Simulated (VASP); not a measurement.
# InP with r2SCAN: from relaxation to properties, part 2 of 2

Aim: relax InP with r2SCAN, compute its properties on that cell and hold them against experiment. Left out of this account: 1 further run (core levels: core levels are not valid at this level). The start is a cell from a database of measured crystal structures.

VASP 6.6.1, plane waves and PAW; the level of theory is named at each step.

So far, gap on the k-mesh (eV): 1.04 in steps 2, 3, 4 and 6. The relaxed cell has a = 5.904 Å (conventional setting).

## Step 9: Optical spectrum (r2SCAN)

LOPTICS sums transitions from filled to empty bands. The mesh is finer than in the run before. NBANDS is raised for it.

The input, INCAR:

```
SYSTEM = InP
PREC = Accurate
ENCUT = 400
EDIFF = 1E-06
NELM = 100
ISMEAR = 0
SIGMA = 0.05
LREAL = .FALSE.
ALGO = Normal
METAGGA = R2SCAN
LASPH = .TRUE.
NBANDS = 25
LORBIT = 11
LWAVE = .FALSE.
LCHARG = .FALSE.
KPAR = 2
LOPTICS = .TRUE.
NEDOS = 1500
CSHIFT = 0.1
```

The input, POSCAR:

```
InP
1.0
    0.0000000000      2.9518881636      2.9518881636
    2.9518881636      0.0000000000      2.9518881636
    2.9518881636      2.9518881636      0.0000000000
In P
1 1
Direct
    0.0000000000      0.0000000000      0.0000000000
    0.2500000000      0.2500000000      0.2500000000
```

The input, KPOINTS:

```
Automatic mesh
0
Gamma
10 10 10
0 0 0
```

The projector-augmented-wave data sets are In_d and P (PBE family, release 64).

Launch:

```bash
mpirun -np 2 vasp_std
```

The job ended after 3.1 min (2 MPI ranks of AMD EPYC 7571, shared host; peak memory 0.36 GiB).

These are independent-particle spectra without excitons or local fields, and fine structure depends on the mesh and on CSHIFT.

Numbers from this step:

```yaml
bands: 25
irreducible_k_points: 47
fermi_energy: 4.987 eV
pressure: 0.03305 GPa
gap_on_the_k_mesh: 1.042 eV
least_direct_gap_on_the_k_mesh: 1.042 eV
```

The imaginary dielectric function, xx has structure finer than the step of the table below, so its rows give means over 0.5 eV, whole bins alone (the curve runs from 0 to 25.0 eV). Peaks (eV: height): 2.75: 9.32, 3.61: 10.8, 4.50: 27.2, 5.30: 17.8, 6.01: 10.2.

Table of imaginary dielectric function, xx by photon energy; means over each step:

| photon energy (eV) | imaginary dielectric function, xx |
| --- | --- |
| 0.5 | 0.196 |
| 1.0 | 1.71 |
| 1.5 | 0.880 |
| 2.0 | 2.86 |
| 2.5 | 6.22 |
| 3.0 | 7.22 |
| 3.5 | 9.59 |
| 4.0 | 9.11 |
| 4.5 | 20.8 |
| 5.0 | 11.4 |
| 5.5 | 12.5 |
| 6.0 | 8.67 |
| 6.5 | 6.26 |
| 7.0 | 5.22 |
| 7.5 | 3.50 |
| 8.0 | 3.01 |
| 8.5 | 2.24 |
| 9.0 | 1.79 |
| 9.5 | 1.71 |
| 10.0 | 1.22 |
| 10.5 | 1.18 |
| 11.0 | 0.786 |
| 11.5 | 0.722 |
| 12.0 | 0.602 |
| 12.5 | 0.490 |
| 13.0 | 0.516 |
| 13.5 | 0.411 |
| 14.0 | 0.326 |
| 14.5 | 0.283 |
| 15.0 | 0.228 |
| 15.5 | 0.246 |
| 16.0 | 0.186 |
| 16.5 | 0.201 |
| 17.0 | 0.282 |
| 17.5 | 0.303 |
| 18.0 | 0.291 |
| 18.5 | 0.205 |
| 19.0 | 0.293 |
| 19.5 | 0.348 |
| 20.0 | 0.327 |
| 20.5 | 0.333 |
| 21.0 | 0.246 |
| 21.5 | 0.192 |
| 22.0 | 0.214 |
| 22.5 | 0.154 |
| 23.0 | 0.155 |
| 23.5 | 0.181 |
| 24.0 | 0.196 |
| 24.5 | 0.162 |

Table of real dielectric function, xx by photon energy:

| photon energy (eV) | real dielectric function, xx |
| --- | --- |
| 0.0 | 10.2 |
| 0.5 | 10.5 |
| 1.0 | 11.3 |
| 1.5 | 11.2 |
| 2.0 | 10.3 |
| 2.5 | 14.9 |
| 3.0 | 11.5 |
| 3.5 | 10.2 |
| 4.0 | 11.2 |
| 4.5 | 4.88 |
| 5.0 | 3.07 |
| 5.5 | -7.44 |
| 6.0 | -3.06 |
| 6.5 | -3.47 |
| 7.0 | -4.34 |
| 7.5 | -3.06 |
| 8.0 | -2.87 |
| 8.5 | -2.58 |
| 9.0 | -2.03 |
| 9.5 | -1.62 |
| 10.0 | -1.87 |
| 10.5 | -1.37 |
| 11.0 | -1.24 |
| 11.5 | -0.986 |
| 12.0 | -0.793 |
| 12.5 | -0.535 |
| 13.0 | -0.439 |
| 13.5 | -0.432 |
| 14.0 | -0.264 |
| 14.5 | -0.127 |
| 15.0 | 0.0204 |
| 15.5 | 0.0832 |
| 16.0 | 0.181 |
| 16.5 | 0.313 |
| 17.0 | 0.348 |
| 17.5 | 0.415 |
| 18.0 | 0.331 |
| 18.5 | 0.439 |
| 19.0 | 0.520 |
| 19.5 | 0.493 |
| 20.0 | 0.447 |
| 20.5 | 0.422 |
| 21.0 | 0.425 |
| 21.5 | 0.477 |
| 22.0 | 0.499 |
| 22.5 | 0.515 |
| 23.0 | 0.608 |
| 23.5 | 0.619 |
| 24.0 | 0.588 |
| 24.5 | 0.612 |

The mean of ε2 over directions passes 5 % of its top at 0.93 eV, against a least direct gap of 1.04 eV on this mesh; what lies under the gap is the tail of the broadening by CSHIFT.

## Step 10: Bands along the symmetry lines (r2SCAN + SOC)

This step: r2SCAN, spin-orbit coupling; plane waves and PAW (In_d, P) (VASP 6.6.1).

Levels along the symmetry lines show where the bands peak and cross; KPOINTS_OPT computes them in the converged potential. Spin-orbit coupling needs spinors and the noncollinear program, where each band holds one electron.

Edit INCAR of step 9 so:

```diff
@@ -11,3 +11,7 @@
 LASPH = .TRUE.
-NBANDS = 25
+LNONCOLLINEAR = .TRUE.
+MAGMOM = 0 0 0 0 0 0
+NBANDS = 30
+GGA_COMPAT = .FALSE.
+LSORBIT = .TRUE.
 LORBIT = 11
@@ -16,4 +20 @@
 KPAR = 2
-LOPTICS = .TRUE.
-NEDOS = 1500
-CSHIFT = 0.1
```

POSCAR is that of step 9.

The input, KPOINTS:

```
Automatic mesh
0
Gamma
5 5 5
0 0 0
```

The input, KPOINTS_OPT:

```
Line mode
16
Line-mode
Reciprocal
  0.00000000   0.00000000   0.00000000 GAMMA
  0.50000000   0.00000000   0.50000000 X

  0.50000000   0.00000000   0.50000000 X
  0.50000000   0.25000000   0.75000000 W

  0.50000000   0.25000000   0.75000000 W
  0.37500000   0.37500000   0.75000000 K

  0.37500000   0.37500000   0.75000000 K
  0.00000000   0.00000000   0.00000000 GAMMA

  0.00000000   0.00000000   0.00000000 GAMMA
  0.50000000   0.50000000   0.50000000 L

  0.50000000   0.50000000   0.50000000 L
  0.62500000   0.25000000   0.62500000 U

  0.62500000   0.25000000   0.62500000 U
  0.50000000   0.25000000   0.75000000 W

  0.50000000   0.25000000   0.75000000 W
  0.50000000   0.50000000   0.50000000 L

  0.50000000   0.50000000   0.50000000 L
  0.37500000   0.37500000   0.75000000 K

  0.62500000   0.25000000   0.62500000 U
  0.50000000   0.00000000   0.50000000 X
```

Launch:

```bash
mpirun -np 2 vasp_ncl
```

Elapsed: 23 min, on 2 MPI ranks; peak memory 0.49 GiB.

Numbers from this step:

```
bands                             : 30
irreducible k-points              : 14
Fermi energy                      : 5.034 eV
pressure                          : 0.02340 GPa
least gap on mesh and path        : 1.009 eV
least direct gap on mesh and path : 1.009 eV
```

On-site spin-orbit energy by atom:

| atom | on-site spin-orbit energy (eV) |
| --- | --- |
| In1 | -0.0675 |
| P2 | -0.0010 |

Electronic bands along the path, in eV, zero at the valence-band top; v1 is the highest filled band, c1 the lowest empty one:

| point | v4 | v3 | v2 | v1 | c1 | c2 | c3 | c4 |
| --- | --- | --- | --- | --- | --- | --- | --- | --- |
| Γ | 0.00 | 0.00 | 0.00 | 0.00 | 1.01 | 1.01 | 4.11 | 4.11 |
| 0.53 of the way | -1.60 | -1.60 | -1.51 | -1.51 | 2.64 | 2.64 | 3.39 | 3.39 |
| X | -2.41 | -2.41 | -2.33 | -2.33 | 2.00 | 2.00 | 2.51 | 2.51 |
| 0.53 of the way | -2.81 | -2.74 | -2.68 | -2.66 | 3.01 | 3.07 | 3.46 | 3.47 |
| W | -3.06 | -3.00 | -2.94 | -2.88 | 4.54 | 4.54 | 4.67 | 4.69 |
| 0.47 of the way | -3.28 | -3.19 | -2.48 | -2.41 | 3.46 | 3.50 | 4.70 | 4.72 |
| K | -3.39 | -3.30 | -1.99 | -1.98 | 2.61 | 2.62 | 4.67 | 4.69 |
| 0.53 of the way | -1.89 | -1.81 | -0.53 | -0.51 | 3.04 | 3.04 | 4.75 | 4.92 |
| Γ | 0.00 | 0.00 | 0.00 | 0.00 | 1.01 | 1.01 | 4.11 | 4.11 |
| 0.53 of the way | -0.68 | -0.68 | -0.60 | -0.59 | 2.05 | 2.05 | 5.01 | 5.01 |
| L | -1.06 | -1.06 | -0.96 | -0.96 | 1.77 | 1.77 | 5.04 | 5.04 |
| 0.47 of the way | -2.44 | -2.37 | -1.38 | -1.37 | 2.90 | 2.91 | 4.74 | 4.77 |
| U | -3.39 | -3.30 | -1.99 | -1.98 | 2.61 | 2.62 | 4.67 | 4.69 |
| 0.47 of the way | -3.30 | -3.22 | -2.39 | -2.33 | 3.28 | 3.32 | 4.70 | 4.71 |
| W | -3.06 | -3.00 | -2.94 | -2.88 | 4.54 | 4.54 | 4.67 | 4.69 |
| 0.47 of the way | -2.87 | -2.79 | -1.79 | -1.71 | 3.54 | 3.56 | 4.43 | 4.50 |
| L | -1.06 | -1.06 | -0.96 | -0.96 | 1.77 | 1.77 | 5.04 | 5.04 |
| 0.47 of the way | -2.44 | -2.37 | -1.38 | -1.37 | 2.90 | 2.91 | 4.74 | 4.77 |
| K | -3.39 | -3.30 | -1.99 | -1.98 | 2.61 | 2.62 | 4.67 | 4.69 |
| jump to U | -3.39 | -3.30 | -1.99 | -1.98 | 2.61 | 2.62 | 4.67 | 4.69 |
| 0.53 of the way | -2.78 | -2.72 | -2.28 | -2.27 | 2.25 | 2.27 | 3.03 | 3.06 |
| X | -2.41 | -2.41 | -2.33 | -2.33 | 2.00 | 2.00 | 2.51 | 2.51 |

Of the projections kept (In, P), the largest for each band there; the rest of the weight can lie on other orbitals:

| point | v4 | v3 | v2 | v1 | c1 | c2 | c3 | c4 |
| --- | --- | --- | --- | --- | --- | --- | --- | --- |
| Γ | P 0.75 | P 0.75 | P 0.75 | P 0.75 | In 0.51 | In 0.51 | In 0.95 | In 0.95 |
| X | P 0.59 | P 0.59 | P 0.60 | P 0.60 | In 0.76 | In 0.76 | In 0.73 | In 0.73 |
| W | P 0.55 | P 0.59 | P 0.57 | P 0.54 | P 0.63 | P 0.62 | P 0.52 | P 0.52 |
| K | P 0.55 | P 0.56 | P 0.61 | P 0.61 | In 0.73 | In 0.74 | P 0.52 | P 0.53 |
| Γ | P 0.75 | P 0.75 | P 0.75 | P 0.75 | In 0.51 | In 0.51 | In 0.95 | In 0.95 |
| L | P 0.65 | P 0.65 | P 0.67 | P 0.67 | In 0.66 | In 0.66 | In 0.86 | In 0.86 |

The gap moves by -0.03 eV against r2SCAN, which ran on another mesh.

On this path the gap is direct, 1.01 eV, with the valence top at Γ and the conduction bottom at Γ.

## Step 11: A semilocal run for the hybrid's start

This step: r2SCAN; plane waves and PAW (In_d, P) (VASP 6.6.1).

A hybrid converges badly from random orbitals, so a cheap semilocal run writes a WAVECAR on the same mesh first.

The input, INCAR:

```
SYSTEM = InP
PREC = Accurate
ENCUT = 400
EDIFF = 1E-05
NELM = 100
ISMEAR = 0
SIGMA = 0.05
LREAL = .FALSE.
ALGO = Normal
METAGGA = R2SCAN
LASPH = .TRUE.
NBANDS = 15
LORBIT = 11
LWAVE = .TRUE.
LCHARG = .FALSE.
KPAR = 2
```

POSCAR is that of step 10.

The input, KPOINTS:

```
Automatic mesh
0
Gamma
4 4 4
0 0 0
```

Launch:

```bash
mpirun -np 2 vasp_std
```

It took 27 s on 2 MPI ranks; peak memory 0.25 GiB.

A gap read on the k-mesh alone can miss the band edges.

This step gave:

| Item | Value |
| --- | --- |
| SCF cycles | 12 |
| bands | 15 |
| irreducible k-points | 8 |
| free energy (TOTEN) | -32.20 eV |
| Fermi energy | 5.066 eV |
| pressure | 0.1981 GPa |
| gap on the k-mesh | 1.030 eV |
| least direct gap on the k-mesh | 1.030 eV |

## Step 12: Band structure (HSE06)

This step: HSE06; plane waves and PAW (In_d, P) (VASP 6.6.1).

HSE06 mixes in a quarter of exact exchange at short range, at far higher cost; in semiconductors this cures much of the gap error, while metals seldom gain.

The input, INCAR:

```
SYSTEM = InP
PREC = Accurate
ENCUT = 400
EDIFF = 1E-06
NELM = 100
ISMEAR = 0
SIGMA = 0.05
LREAL = .FALSE.
ALGO = Normal
LHFCALC = .TRUE.
AEXX = 0.25
GGA = PE
HFSCREEN = 0.2
LASPH = .TRUE.
NBANDS = 15
PRECFOCK = Fast
LORBIT = 11
LWAVE = .FALSE.
LCHARG = .FALSE.
KPAR = 2
```

POSCAR is that of step 11.

KPOINTS is that of step 11.

Edit KPOINTS_OPT of step 10 so:

```diff
@@ -1,3 +1,3 @@
 Line mode
-16
+6
 Line-mode
```

The run starts from files that an earlier step left in the folder.

Launch:

```bash
mpirun -np 2 vasp_std
```

The job ended after 12 min (2 MPI ranks; peak memory 0.45 GiB).

The k-mesh is coarse for exact exchange; levels may shift by about 0.1 eV on a finer one.

This step gave:

| Item | Value |
| --- | --- |
| SCF cycles | 7 |
| free energy (TOTEN) | -9.931 eV |
| Fermi energy | 4.778 eV |
| least gap on mesh and path | 1.418 eV |
| least direct gap on mesh and path | 1.418 eV |

Electronic bands along the path, in eV, zero at the valence-band top; v1 is the highest filled band, c1 the lowest empty one:

| point | v3 | v2 | v1 | c1 | c2 | c3 | c4 |
| --- | --- | --- | --- | --- | --- | --- | --- |
| Γ | 0.00 | 0.00 | 0.00 | 1.42 | 4.93 | 4.93 | 4.93 |
| 0.60 of the way | -4.27 | -1.81 | -1.81 | 2.92 | 3.80 | 8.12 | 8.12 |
| X | -6.14 | -2.46 | -2.46 | 2.42 | 3.02 | 10.31 | 10.78 |
| 0.40 of the way | -6.09 | -2.70 | -2.69 | 3.06 | 3.61 | 9.19 | 9.23 |
| W | -5.97 | -3.12 | -3.04 | 5.06 | 5.33 | 6.47 | 7.06 |
| 0.40 of the way | -5.97 | -3.34 | -2.63 | 4.18 | 5.31 | 7.08 | 7.64 |
| K | -5.98 | -3.48 | -2.05 | 3.08 | 5.26 | 8.51 | 8.56 |
| 0.60 of the way | -3.23 | -1.49 | -0.37 | 3.35 | 5.11 | 5.57 | 6.17 |
| Γ | 0.00 | 0.00 | 0.00 | 1.42 | 4.93 | 4.93 | 4.93 |
| 0.40 of the way | -2.81 | -0.42 | -0.42 | 2.58 | 5.52 | 5.52 | 5.63 |
| L | -6.12 | -1.03 | -1.03 | 2.23 | 5.67 | 5.67 | 8.02 |
| 0.60 of the way | -5.91 | -2.96 | -1.59 | 3.47 | 5.57 | 7.09 | 7.72 |
| U | -5.98 | -3.48 | -2.05 | 3.08 | 5.26 | 8.51 | 8.56 |
| 0.40 of the way | -5.97 | -3.42 | -2.35 | 3.62 | 5.29 | 7.61 | 8.06 |
| W | -5.97 | -3.12 | -3.04 | 5.06 | 5.33 | 6.47 | 7.06 |
| 0.40 of the way | -5.88 | -3.12 | -1.98 | 4.31 | 5.00 | 6.80 | 8.46 |
| L | -6.12 | -1.03 | -1.03 | 2.23 | 5.67 | 5.67 | 8.02 |
| 0.60 of the way | -5.91 | -2.96 | -1.59 | 3.47 | 5.57 | 7.09 | 7.72 |
| K | -5.98 | -3.48 | -2.05 | 3.08 | 5.26 | 8.51 | 8.56 |
| jump to U | -5.98 | -3.48 | -2.05 | 3.08 | 5.26 | 8.51 | 8.56 |
| 0.60 of the way | -6.11 | -2.76 | -2.39 | 2.65 | 3.41 | 9.69 | 10.09 |
| X | -6.14 | -2.46 | -2.46 | 2.42 | 3.02 | 10.31 | 10.78 |

Of the projections kept (In, P), the largest for each band there; the rest of the weight can lie on other orbitals:

| point | v3 | v2 | v1 | c1 | c2 | c3 | c4 |
| --- | --- | --- | --- | --- | --- | --- | --- |
| Γ | P 0.75 | P 0.75 | P 0.75 | In 0.51 | In 0.95 | In 0.95 | In 0.95 |
| X | In 0.75 | P 0.60 | P 0.60 | In 0.75 | In 0.76 | P 0.79 | In 0.59 |
| W | In 0.76 | P 0.59 | P 0.54 | P 0.63 | In 0.51 | In 0.75 | In 0.91 |
| K | In 0.75 | P 0.56 | P 0.61 | In 0.74 | In 0.50 | In 0.50 | In 0.63 |
| Γ | P 0.75 | P 0.75 | P 0.75 | In 0.51 | In 0.95 | In 0.95 | In 0.95 |
| L | In 0.66 | P 0.66 | P 0.66 | In 0.68 | In 0.87 | In 0.87 | P 0.72 |

The gap moves by +0.38 eV against r2SCAN, which ran on another mesh.

## Step 13: Band structure (TB-mBJ)

This step: TB-mBJ; plane waves and PAW (In_d, P) (VASP 6.6.1).

The mesh alone shows little of the dispersion and can miss band extrema, so KPOINTS_OPT adds a path through the symmetry points after the self-consistent cycle. TB-mBJ is a local potential fitted to gaps: it costs far less than a hybrid but gives no energy.

The input, INCAR:

```
SYSTEM = InP
PREC = Accurate
ENCUT = 400
EDIFF = 1E-06
NELM = 150
ISMEAR = 0
SIGMA = 0.05
LREAL = .FALSE.
ALGO = Normal
METAGGA = MBJ
LASPH = .TRUE.
NBANDS = 21
LORBIT = 11
LWAVE = .FALSE.
LCHARG = .FALSE.
KPAR = 2
```

POSCAR is that of step 12.

The input, KPOINTS:

```
Automatic mesh
0
Gamma
7 7 7
0 0 0
```

Edit KPOINTS_OPT of step 12 so:

```diff
@@ -1,3 +1,3 @@
 Line mode
-6
+16
 Line-mode
```

Launch:

```bash
mpirun -np 2 vasp_std
```

It took 2.2 min on 2 MPI ranks; peak memory 0.28 GiB.

This functional is a potential without an energy, so its energies, forces and stress mean nothing and are not read.

This step gave:

```yaml
scf_cycles: 41
bands: 21
irreducible_k_points: 20
fermi_energy: 5.159 eV
least_gap_on_mesh_and_path: 1.547 eV
least_direct_gap_on_mesh_and_path: 1.547 eV
```

Electronic bands along the path, in eV, zero at the valence-band top; v1 is the highest filled band, c1 the lowest empty one:

| point | v4 | v3 | v2 | v1 | c1 | c2 | c3 | c4 |
| --- | --- | --- | --- | --- | --- | --- | --- | --- |
| Γ | -11.15 | 0.00 | 0.00 | 0.00 | 1.55 | 4.73 | 4.73 | 4.74 |
| 0.53 of the way | -10.21 | -3.22 | -1.35 | -1.35 | 3.12 | 3.77 | 7.17 | 7.17 |
| X | -8.97 | -5.27 | -2.09 | -2.09 | 2.53 | 2.97 | 9.81 | 10.32 |
| 0.53 of the way | -8.94 | -5.20 | -2.41 | -2.37 | 3.48 | 3.83 | 8.06 | 8.21 |
| W | -8.91 | -5.12 | -2.64 | -2.56 | 4.85 | 4.92 | 6.22 | 6.85 |
| 0.47 of the way | -8.95 | -5.12 | -2.84 | -2.14 | 3.86 | 4.99 | 6.90 | 7.48 |
| K | -8.99 | -5.13 | -2.94 | -1.74 | 3.08 | 4.96 | 8.05 | 8.12 |
| 0.53 of the way | -10.34 | -3.21 | -1.58 | -0.44 | 3.40 | 5.14 | 5.50 | 5.87 |
| Γ | -11.15 | 0.00 | 0.00 | 0.00 | 1.55 | 4.73 | 4.73 | 4.74 |
| 0.53 of the way | -10.44 | -3.31 | -0.53 | -0.53 | 2.52 | 5.43 | 5.43 | 6.10 |
| L | -9.58 | -5.24 | -0.87 | -0.87 | 2.26 | 5.41 | 5.41 | 7.89 |
| 0.47 of the way | -9.38 | -5.11 | -2.08 | -1.20 | 3.29 | 5.08 | 6.23 | 7.64 |
| U | -8.99 | -5.13 | -2.94 | -1.74 | 3.08 | 4.96 | 8.05 | 8.12 |
| 0.47 of the way | -8.96 | -5.13 | -2.86 | -2.06 | 3.70 | 4.98 | 7.06 | 7.61 |
| W | -8.91 | -5.12 | -2.64 | -2.56 | 4.85 | 4.92 | 6.22 | 6.85 |
| 0.47 of the way | -9.25 | -5.06 | -2.47 | -1.52 | 3.88 | 4.83 | 6.47 | 7.85 |
| L | -9.58 | -5.24 | -0.87 | -0.87 | 2.26 | 5.41 | 5.41 | 7.89 |
| 0.47 of the way | -9.38 | -5.11 | -2.08 | -1.20 | 3.29 | 5.08 | 6.23 | 7.64 |
| K | -8.99 | -5.13 | -2.94 | -1.74 | 3.08 | 4.96 | 8.05 | 8.12 |
| jump to U | -8.99 | -5.13 | -2.94 | -1.74 | 3.08 | 4.96 | 8.05 | 8.12 |
| 0.53 of the way | -8.96 | -5.24 | -2.41 | -2.01 | 2.76 | 3.45 | 9.08 | 9.36 |
| X | -8.97 | -5.27 | -2.09 | -2.09 | 2.53 | 2.97 | 9.81 | 10.32 |

Of the projections kept (In, P), the largest for each band there; the rest of the weight can lie on other orbitals:

| point | v4 | v3 | v2 | v1 | c1 | c2 | c3 | c4 |
| --- | --- | --- | --- | --- | --- | --- | --- | --- |
| Γ | P 0.68 | P 0.75 | P 0.75 | P 0.75 | In 0.51 | In 0.96 | In 0.96 | In 0.96 |
| X | P 0.79 | In 0.73 | P 0.60 | P 0.60 | In 0.77 | In 0.73 | P 0.79 | In 0.63 |
| W | P 0.79 | In 0.74 | P 0.60 | P 0.55 | P 0.58 | In 0.50 | In 0.77 | In 0.92 |
| K | P 0.78 | In 0.72 | P 0.57 | P 0.62 | In 0.74 | P 0.51 | In 0.66 | In 0.50 |
| Γ | P 0.68 | P 0.75 | P 0.75 | P 0.75 | In 0.51 | In 0.96 | In 0.96 | In 0.96 |
| L | P 0.72 | In 0.64 | P 0.67 | P 0.67 | In 0.67 | In 0.88 | In 0.88 | P 0.71 |

The gap moves by +0.51 eV against r2SCAN.

## Step 14: A single point (r2SCAN), changed input

This step: r2SCAN; plane waves and PAW (In_d, P) (VASP 6.6.1).

A single point gives energy, forces and stress at these settings. Some settings are moved from the usual, to see what they do.

The input, INCAR:

```
SYSTEM = InP
PREC = Accurate
ENCUT = 400
EDIFF = 1E-06
NELM = 100
ISMEAR = 0
SIGMA = 0.05
LREAL = .FALSE.
ALGO = Normal
METAGGA = R2SCAN
LASPH = .TRUE.
NBANDS = 15
LORBIT = 11
LWAVE = .FALSE.
LCHARG = .FALSE.
KPAR = 2
ISIF = 2
IMIX = 1
AMIX = 0.4
```

POSCAR is that of step 13.

KPOINTS is that of step 13.

Launch:

```bash
mpirun -np 2 vasp_std
```

Wall time 69 s (2 MPI ranks); peak memory 0.25 GiB.

IMIX and AMIX act on the way to self-consistency or on speed; a fully converged result doesn't depend on them, though slow mixing can meet EDIFF with the stress still off.

Numbers from this step:

| Item | Value |
| --- | --- |
| SCF cycles | 19 |
| bands | 15 |
| free energy (TOTEN) | -32.29 eV |
| Fermi energy | 5.066 eV |
| pressure | -0.003507 GPa |
| gap on the k-mesh | 1.040 eV |
| least direct gap on the k-mesh | 1.040 eV |

Against the sound run “Single point with fields (r2SCAN)”, the energy at zero smearing moves by -0.0 meV an atom, the pressure by -0.04 GPa and the gap by -0.00 eV.

## Step 15: Summary of results

- relaxed volume: 25.72 Å³/atom
- relaxed conventional cell a, b, c: 5.904, 5.904, 5.904 Å
- space group after relaxing, within 0.02 Å: F-43m (No. 216)
- band gap: 1.04 eV, direct
- gap among the points of the DOS mesh alone, an upper bound: 1.04 eV
- highest zone-centre mode: 295 cm⁻¹
- bulk modulus (Hill): 68.4 GPa
- shear modulus (Hill): 34.5 GPa
- Debye temperature from the elastic constants: 305 K
- strongest peak of ε2, mean over directions: 4.50 eV
- ε1 at zero frequency, no local fields, mean: 10.2
- band gap (r2SCAN + SOC): 1.01 eV, direct
- band gap (HSE06): 1.42 eV, direct
- band gap (TB-mBJ): 1.55 eV, direct

In words: With r2SCAN, InP relaxes to 25.72 Å³/atom in space group F-43m (held by the symmetry of the run) and has a direct gap of 1.04 eV (1.42 eV with HSE06). Against the listed cell the volume lies +1.8 %. Zone-centre phonons (r2SCAN): The highest mode in this list at Γ, 295.5 cm⁻¹, is mostly motion of P (79 % of the kinetic energy). Bands along the symmetry lines (r2SCAN + SOC): On this path the gap is direct, 1.01 eV, with the valence top at Γ and the conduction bottom at Γ. Band structure (HSE06): The path shows a direct gap of 1.42 eV (valence top at Γ, conduction bottom at Γ). Band structure (TB-mBJ): On this path the gap is direct, 1.55 eV, with the valence top at Γ and the conduction bottom at Γ. The other levels ran on the cell relaxed with r2SCAN, and without spin-orbit coupling unless named. Semilocal functionals usually underestimate gaps. Modes at Γ alone can't show that the crystal is stable at other wave vectors, and the LO-TO splitting is not included. No search among competing phases was made, and a listed structure need not be the one stable at ambient conditions. All values are for a static lattice at zero temperature.

Computed beside measured:

```
             quantity  measured        r2SCAN
Raman mode, TO (cm⁻¹)     306.9  295 (-3.7 %)
```

Measured values from pmc:9331096 (2022).

Verdict: The Raman mode is off by -3.7 %: fair agreement. The grades are ours: good and fair within 3 and 7 % for the Raman mode. For Raman mode the calculation has a static lattice, without zero-point motion or thermal expansion.

[Lines on the potential files, build, host, timing and source positions are cut from VASP's logs without a mark.]

[Logs are printed without paths, hosts, clocks, repeated set-up lines and the standing remarks that a program may print on its own settings, such as how far it seeks lower states.]

[Hosts, paths, dates, database ids (printed as entryN), source tags and the programs' standing remarks are cut or masked in the printed files.]

[A measured line is paired with the nearest computed mode of its activity, which favours agreement.]

[In band tables of VASP the shares of atoms and orbitals are scaled to a sum of 1 inside the atoms' spheres.]
